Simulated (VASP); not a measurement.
# CdF2 (Fm-3m) in VASP: further runs, part 2 of 2

VASP 6.6.1. The steps go on from the part before.

## Step 3: Relaxation of cell and atoms, PBE (relaxed under DFT PBE, scalar-relativistic, plane waves, PAW)

Contents of INCAR:

```
  PREC = Accurate
  ENCUT = 600
  EDIFF = 1E-7
  ISMEAR = 0
  SIGMA = 0.01
  LREAL = F
  LASPH = T
  NELM = 60
  ALGO = Normal
  ISIF = 3
  LWAVE = F
  LCHARG = F
  GGA = PE
  IBRION = 2
  NSW = 80
  EDIFFG = -0.001
```

Contents of KPOINTS:

```
Automatic mesh
0
Gamma
  8 8 8
```

Contents of POSCAR:

```
CdF2
1.0
    0.0000000000      2.6487106178      2.6487106178
    2.6487106178      0.0000000000      2.6487106178
    2.6487106178      2.6487106178      0.0000000000
Cd F
1 2
Direct
    0.0000000000      0.0000000000      0.0000000000
    0.2500000000      0.2500000000      0.2500000000
    0.7500000000      0.7500000000      0.7500000000
```

Potentials or basis: VASP PAW PBE potentials, release 64 (Cd, F).

Launch:

```bash
cat potpaw_PBE.64/Cd/POTCAR potpaw_PBE.64/F/POTCAR > POTCAR
mpirun -np 1 vasp_std > vasp.out
```

OUTCAR:

```text
PREC = Accurate
   ENCUT = 600
   EDIFF = 1E-7
   ISMEAR = 0
   LREAL = F
   LASPH = T
   NELM = 60
   ISIF = 3
   GGA = PE
   IBRION = 2
   NSW = 80
   EDIFFG = -0.001

 ion  position               nearest neighbor table
   1  0.000  0.000  0.000-   3 2.29   3 2.29   3 2.29   2 2.29   3 2.29   2 2.29   2 2.29   2 2.29

   2  0.250  0.250  0.250-   1 2.29   1 2.29   1 2.29   1 2.29
   3  0.750  0.750  0.750-   1 2.29   1 2.29   1 2.29   1 2.29

  LATTYP: Found a face centered cubic cell.
 ALAT       =     5.2974212356

  Lattice vectors:

 A1 = (   0.0000000000,   2.6487106178,   2.6487106178)
 A2 = (   2.6487106178,   0.0000000000,   2.6487106178)
 A3 = (   2.6487106178,   2.6487106178,   0.0000000000)

Analysis of symmetry for initial positions (statically):
=====================================================================
 Subroutine PRICEL returns:
 Original cell was already a primitive cell.

 Routine SETGRP: Setting up the symmetry group for a
 face centered cubic supercell.

 Subroutine GETGRP returns: Found 48 space group operations
 (whereof 48 operations were pure point group operations)
 out of a pool of 48 trial point group operations.

The static configuration has the point symmetry O_h .

Analysis of symmetry for dynamics (positions and initial velocities):
=====================================================================
 Subroutine PRICEL returns:
 Original cell was already a primitive cell.

 Routine SETGRP: Setting up the symmetry group for a
 face centered cubic supercell.

 Subroutine GETGRP returns: Found 48 space group operations
 (whereof 48 operations were pure point group operations)
 out of a pool of 48 trial point group operations.

The dynamic configuration has the point symmetry O_h .

 Subroutine INISYM returns: Found 48 space group operations
 (whereof 48 operations are pure point group operations),
 and found     1 'primitive' translations

----------------------------------------------------------------------------------------

                                     Primitive cell

  volume of cell :      37.1649

  direct lattice vectors                    reciprocal lattice vectors
     0.000000000  2.648710618  2.648710618    -0.188771094  0.188771094  0.188771094
     2.648710618  0.000000000  2.648710618     0.188771094 -0.188771094  0.188771094
     2.648710618  2.648710618  0.000000000     0.188771094  0.188771094 -0.188771094

  length of vectors
     3.745842478  3.745842478  3.745842478     0.326961125  0.326961125  0.326961125

  position of ions in fractional coordinates (direct lattice)
     0.000000000  0.000000000  0.000000000
     0.250000000  0.250000000  0.250000000
     0.750000000  0.750000000  0.750000000

  ion indices of the primitive-cell ions
   primitive index   ion index
                 1           1
                 2           2
                 3           3

----------------------------------------------------------------------------------------

 KPOINTS: Automatic mesh

Automatic generation of k-mesh.
 Grid dimensions read from file:
 generate k-points for:    8    8    8

 Generating k-lattice:

  Cartesian coordinates                     Fractional coordinates (reciprocal lattice)
[... 40 lines left out ...]
 -0.375000  0.250000  0.125000     24.000000
 [... further k-points ...]
   k-points           NKPTS =     29   k-points in BZ     NKDIM =     29   number of bands    NBANDS=     17
   number of dos      NEDOS =    301   number of ions     NIONS =      3
   total plane-waves  NPLWV =  27000
   dimension x,y,z NGX =    30 NGY =   30 NGZ =   30
   dimension x,y,z NGXF=    60 NGYF=   60 NGZF=   60
   ions per type =               1   2
   NGX,Y,Z   is equivalent  to a cutoff of  13.31, 13.31, 13.31 a.u.
   NGXF,Y,Z  is equivalent  to a cutoff of  26.63, 26.63, 26.63 a.u.
 SYSTEM =  unknown system
   PREC   = accura    normal or accurate (medium, high low for compatibility)
   ISTART =      0    job   : 0-new  1-cont  2-samecut
   ICHARG =      2    charge: 1-file 2-atom 10-const
   ISPIN  =      1    spin polarized calculation?
   LNONCOLLINEAR =      F non collinear calculations
   LSORBIT =      F    spin-orbit coupling
   LASPH  =      T    aspherical Exc in radial PAW
   ENCUT  =  600.0 eV  44.10 Ry    6.64 a.u.   7.48  7.48  7.48*2*pi/ulx,y,z
   NELM   =     60;   NELMIN=  2; NELMDL= -5     # of ELM steps
   EDIFF  = 0.1E-06   stopping-criterion for ELM
   LREAL  =      F    real-space projection
   EDIFFG = -.1E-02   stopping-criterion for IOM
   NSW    =     80    number of steps for IOM
   IBRION =      2    ionic relax: 0-MD 1-quasi-New 2-CG
   NFREE  =      1    steps in history (QN), initial steepest desc. (CG)
   ISIF   =      3    stress and relaxation
   ISYM   =      2    0-nonsym 1-usesym 2-fastsym
   POTIM  = 0.5000    time-step for ionic-motion
   TEBEG  =    0.0;   TEEND  =   0.0 temperature during run
   PSTRESS=    0.0 pullay stress
   NELECT =      26.0000    total number of electrons
   NUPDOWN=      -1.0000    fix difference up-down
   EMIN   =  10.00;   EMAX   =-10.00  energy-range for DOS
   EFERMI =   0.00;   METHOD = LEGACY
   ISMEAR =     0;   SIGMA  =   0.01  broadening in eV -4-tet -1-fermi 0-gaus
   EFERMI_NEDOS =   21; number of points for ismear=-14 and -15
   IALGO  =     38    algorithm
   IMIX   =      4    mixing-type and parameters
     AMIX     =   0.40;   BMIX     =  1.00
     AMIX_MAG =   1.60;   BMIX_MAG =  1.00
  volume/ion in A,a.u.               =      12.39        83.60
  Fermi-wavevector in a.u.,A,eV,Ry     =   1.453298  2.746336 28.736538  2.112076
  Thomas-Fermi vector in A             =   2.570581
   LORBIT       =      0    0 simple, 1 ext, 2 COOP (PROOUT), +10 PAW based schemes
   GGA     = PE    functional components
   LHFCALC =     F    Hartree Fock is set to
   AEXX    =    0.0000 exact exchange contribution
   IVDW    =     0    specifies the selected vdW correction
   LEPSILON=     F    determine dielectric tensor
   LRPA    =     F    only Hartree local field effects (RPA)
 conjugate gradient relaxation of ions
 non-spin polarized calculation
 Gauss-broadening in eV      SIGMA  =   0.01
  energy-cutoff  :      600.00
  volume of cell :       37.16
 maximum number of plane-waves:      1254
 NGX is ok and might be reduce to    30
   NGX = 15   NGY = 15   NGZ = 15

--------------------------------------- Ionic step        1  -------------------------------------------

 number of electron      26.0000013 magnetization

 Free energy of the ion-electron system (eV)
  ---------------------------------------------------
  ext. energy  EPLUGINS =         0.00000000
  ---------------------------------------------------
  free energy    TOTEN  =       -10.74331190 eV

  energy without entropy =      -10.74331190  energy(sigma->0) =      -10.74331190

------------------------ aborting loop because EDIFF is reached ----------------------------------------

  FORCE on cell =-STRESS in cart. coord.  units (eV):
  Direction    XX          YY          ZZ          XY          YZ          ZX
  --------------------------------------------------------------------------------------
  -------------------------------------------------------------------------------------
  Total        3.0287168      3.0287168      3.0287168      0.0000000      0.0000000     -0.0000000
  in kB      130.5676879    130.5676879    130.5676879      0.0000000      0.0000000     -0.0000000
  external PRESSURE =     130.5676879 kB  Pullay stress =       0.0000000 kB
[... 24 lines left out ...]
--------------------------------------- Ionic step        2  -------------------------------------------

 number of electron      26.0000008 magnetization

 E-fermi :  -1.8493     XC(G=0):  -9.9221

 val. band max:       -1.9531733731   @ k =  -0.2500   0.5000   0.2500
 cond. band min:       0.7919074001   @ k =   0.0000   0.0000   0.0000
 fundamental gap:      2.7450807732
 Fermi energy:        -1.8493387149

 k-point     1 :       0.0000    0.0000    0.0000
  band No.  band energies     occupation
      1     -22.2961      2.00000
      2     -21.4237      2.00000
      3      -7.3619      2.00000
      4      -7.3619      2.00000
      5      -7.3619      2.00000
      6      -6.5140      2.00000
[... 618 lines left out ...]
--------------------------------------- Ionic step        6  -------------------------------------------

 number of electron      25.9999998 magnetization

 Free energy of the ion-electron system (eV)
  ---------------------------------------------------
  ext. energy  EPLUGINS =         0.00000000
  ---------------------------------------------------
  free energy    TOTEN  =       -10.89852236 eV

  energy without entropy =      -10.89852236  energy(sigma->0) =      -10.89852236

 E-fermi :  -1.6228     XC(G=0): -10.1053

 val. band max:       -1.7229199652   @ k =  -0.2500   0.5000   0.2500
 cond. band min:       1.1438913646   @ k =   0.0000   0.0000   0.0000
 fundamental gap:      2.8668113297
 Fermi energy:        -1.6227757862

 k-point     1 :       0.0000    0.0000    0.0000
  band No.  band energies     occupation
      1     -22.2299      2.00000
      2     -21.2747      2.00000
      3      -7.1916      2.00000
      4      -7.1916      2.00000
      5      -7.1916      2.00000
      6      -6.2177      2.00000
[... 501 lines left out ...]
  FREE ENERGIE OF THE ION-ELECTRON SYSTEM (eV)
  ---------------------------------------------------
  free  energy   TOTEN  =       -10.8985223601 eV

  energy  without entropy=      -10.8985223601  energy(sigma->0) =      -10.89852236

 reached required accuracy - stopping structural energy minimisation
```

CONTCAR:

```text
CdF2
   1.00000000000000
    -0.0000000000000000    2.7457125518839756    2.7457125518839756
     2.7457125518839756   -0.0000000000000000    2.7457125518839756
     2.7457125518839756    2.7457125518839756   -0.0000000000000000
  Cd              F
     1     2
Direct
     0.0000000000000000    1.0000000000000000    0.0000000000000000
     0.2500000000000000    0.2500000000000000    0.2500000000000000
     0.7500000000000000    0.7500000000000000    0.7500000000000000

  0.00000000E+00  0.00000000E+00  0.00000000E+00
  0.00000000E+00  0.00000000E+00  0.00000000E+00
  0.00000000E+00  0.00000000E+00  0.00000000E+00
```

It took 2.2 min on 1 thread of AMD EPYC 7R43 (Zen 3), shared host; peak memory 0.14 GiB.

What came out:

| Property | Result |
| --- | --- |
| Free energy | -10.8985 eV |
| Relaxed volume | 13.80 Å³/atom |
| Relaxed cell | a = 3.883 Å, b = 3.883 Å, c = 3.883 Å, α = 60.00°, β = 60.00°, γ = 60.00° |
| Space group after relaxing (to 0.05 Å) | Fm-3m (No. 225) |
| Energy gained by relaxing | 51.7 meV/atom |
| Ionic steps | 6 |
| Pressure after relaxing | 0.0 GPa |
| Band gap on the k mesh | 2.87 eV, indirect (least direct gap 3.43 eV) |

Step by step:
```
step  energy change (eV)  largest force (eV/Å)  pressure (GPa)  volume (Å³)
   1              0.0000                0.0000           13.06        37.16
   2             -0.1411                0.0000           -2.99        42.86
   3             -0.1552                0.0000            0.06        41.37
   4             -0.1552                0.0000           -0.14        41.46
   5             -0.1552                0.0000            0.02        41.39
   6             -0.1552                0.0000            0.00        41.40
```

Final structure:
```cif
data_structure
_symmetry_space_group_name_H-M 'P 1'
_symmetry_Int_Tables_number 1
_cell_length_a 3.8830
_cell_length_b 3.8830
_cell_length_c 3.8830
_cell_angle_alpha 60.000
_cell_angle_beta 60.000
_cell_angle_gamma 60.000
_cell_volume 41.40
loop_
_atom_site_label
_atom_site_type_symbol
_atom_site_fract_x
_atom_site_fract_y
_atom_site_fract_z
_atom_site_occupancy
Cd1 Cd 0.00000 0.00000 0.00000 1
F1 F 0.25000 0.25000 0.25000 1
F2 F 0.75000 0.75000 0.75000 1
```
